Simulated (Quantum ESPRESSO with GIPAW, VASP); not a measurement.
# How well two GIPAW programs agree on 15N shifts

The database entry behind the starting cell differs from later determinations by our own check (inner coordinate u about 0.002 short), so it need not match the best structure at ambient conditions.

Calculated isotropic shieldings of 15N with PBE on the same structures, by gipaw.x (a patched development version of Quantum ESPRESSO, pslibrary recipes); cores included, no shape term, no spin-orbit coupling.

```
 crystal and site  σ gipaw.x (ppm)
   BN (F-43m), N1            193.0
  BN (P6_3mc), N1            190.2
 AlN (P6_3mc), N3            117.7
 GaN (P6_3mc), N3            116.4
  GaN (F-43m), N2            109.1
Si3N4 (Fd-3m), N7            109.0
BN (P6_3/mmc), N1            108.6
```

**Question.** What does VASP (LCHIMAG, its recommended PAW datasets) give for the same sites?

```
 crystal and site  σ VASP (ppm)  VASP less gipaw.x (ppm)  VASP dataset
   BN (F-43m), N1         192.3                     -0.8             N
  BN (P6_3mc), N1         189.5                     -0.6             N
 AlN (P6_3mc), N3         115.9                     -1.8             N
 GaN (P6_3mc), N3         117.7                     +1.4             N
  GaN (F-43m), N2         109.0                     -0.1             N
Si3N4 (Fd-3m), N7         108.2                     -0.8             N
BN (P6_3/mmc), N1         107.6                     -0.9             N
```

VASP lies -0.5 ppm from gipaw.x on average, with a scatter of 0.9 ppm r.m.s. over a range of 84 ppm; a straight line through the pairs has slope 0.997. The farthest from the mean is GaN (P6_3mc), N3, by +1.9 ppm.

Measured cost of this study's runs, whether or not they are used above (PBE), on shared hosts:

| program | run | formula | atoms | k-mesh | cutoff | hardware | runs | wall time |
| --- | --- | --- | --- | --- | --- | --- | --- | --- |
| Quantum ESPRESSO's pw.x | SCF | Si3N4 | 14 | 5×5×5 | 55 Ry | 8 MPI ranks of Arm Neoverse V2 | 1 | 23 s |
| Quantum ESPRESSO's gipaw.x | NMR shieldings | Si3N4 | 14 | 5×5×5 | 55 Ry | 8 MPI ranks of Arm Neoverse V2 | 1 | 4 min |
| VASP | NMR shieldings and field gradients | Si3N4 | 14 | 6×6×6 | 520 eV | 4 MPI ranks of AMD EPYC 9R45 (Zen 5) | 1 | not given |
| Quantum ESPRESSO | SCF | GaN | 2 | 13×13×13 | 70 Ry | 4 MPI ranks of Arm Neoverse V1 | 1 | 47 s |
| Quantum ESPRESSO's gipaw.x | NMR shieldings | GaN; BN | 2 to 4 | 7×7×4 to 13×13×13 | 55 Ry to 70 Ry | 4 MPI ranks of Arm Neoverse V1 | 3 | 31 s to 13 min each |
| VASP | NMR shieldings and field gradients | GaN; BN | 2 to 4 | 9×9×5 to 16×16×16 | 560 eV | 2 MPI ranks of AMD EPYC 7R43 (Zen 3) | 3 | not given |
| Quantum ESPRESSO's pw.x | SCF | GaN; BN | 4 | 7×7×4 to 10×10×6 | 55 Ry to 70 Ry | 4 MPI ranks of Arm Neoverse V1 | 2 | 4.1 to 97 s each |
| VASP | NMR shieldings and field gradients | GaN | 4 | 13×13×7 | 560 eV | 8 MPI ranks of AMD EPYC 7R43 (Zen 3) | 1 | not given |
| Quantum ESPRESSO's pw.x | SCF | BN | 2 | 14×14×14 | 55 Ry | 2 MPI ranks of Arm Neoverse V1 | 1 | 6.8 s |
| Quantum ESPRESSO's gipaw.x | NMR shieldings | BN | 2 | 14×14×14 | 55 Ry | 2 MPI ranks of Arm Neoverse V1 | 1 | 52 s |
| Quantum ESPRESSO's pw.x | SCF | BN | 4 | 14×14×5 | 55 Ry | 2 MPI ranks of Arm Neoverse V2 | 1 | 13 s |
| Quantum ESPRESSO's gipaw.x | NMR shieldings | BN | 4 | 14×14×5 | 55 Ry | 2 MPI ranks of Arm Neoverse V2 | 1 | 2.2 min |
| VASP | NMR shieldings and field gradients | BN | 4 | 9×9×3 | 560 eV | 2 MPI ranks of Intel Xeon 6975P-C (Granite Rapids) | 1 | not given |
| Quantum ESPRESSO's pw.x | SCF | AlN | 4 | 10×10×6 | 55 Ry | 2 MPI ranks of Arm Neoverse N1 | 1 | 61 s |
| Quantum ESPRESSO's gipaw.x | NMR shieldings | AlN | 4 | 10×10×6 | 55 Ry | 2 MPI ranks of Arm Neoverse N1 | 1 | 5.9 min |
| VASP | NMR shieldings and field gradients | AlN | 4 | 7×7×4 | 560 eV | 2 MPI ranks of Intel Xeon Platinum 8375C at 2.90GHz (Ice Lake) | 1 | not given |

Each time is that of one step. Some steps read the files of earlier runs, which need not all be listed here.

[Logs are printed without paths, hosts, clocks, repeated set-up lines and the standing remarks that a program may print on its own settings, such as how far it seeks lower states.]

[Hosts, paths, dates, database ids (printed as entryN), source tags and the programs' standing remarks are cut or masked in the printed files.]

[This study's Quantum ESPRESSO runs used a patched development version (8.0dev).]
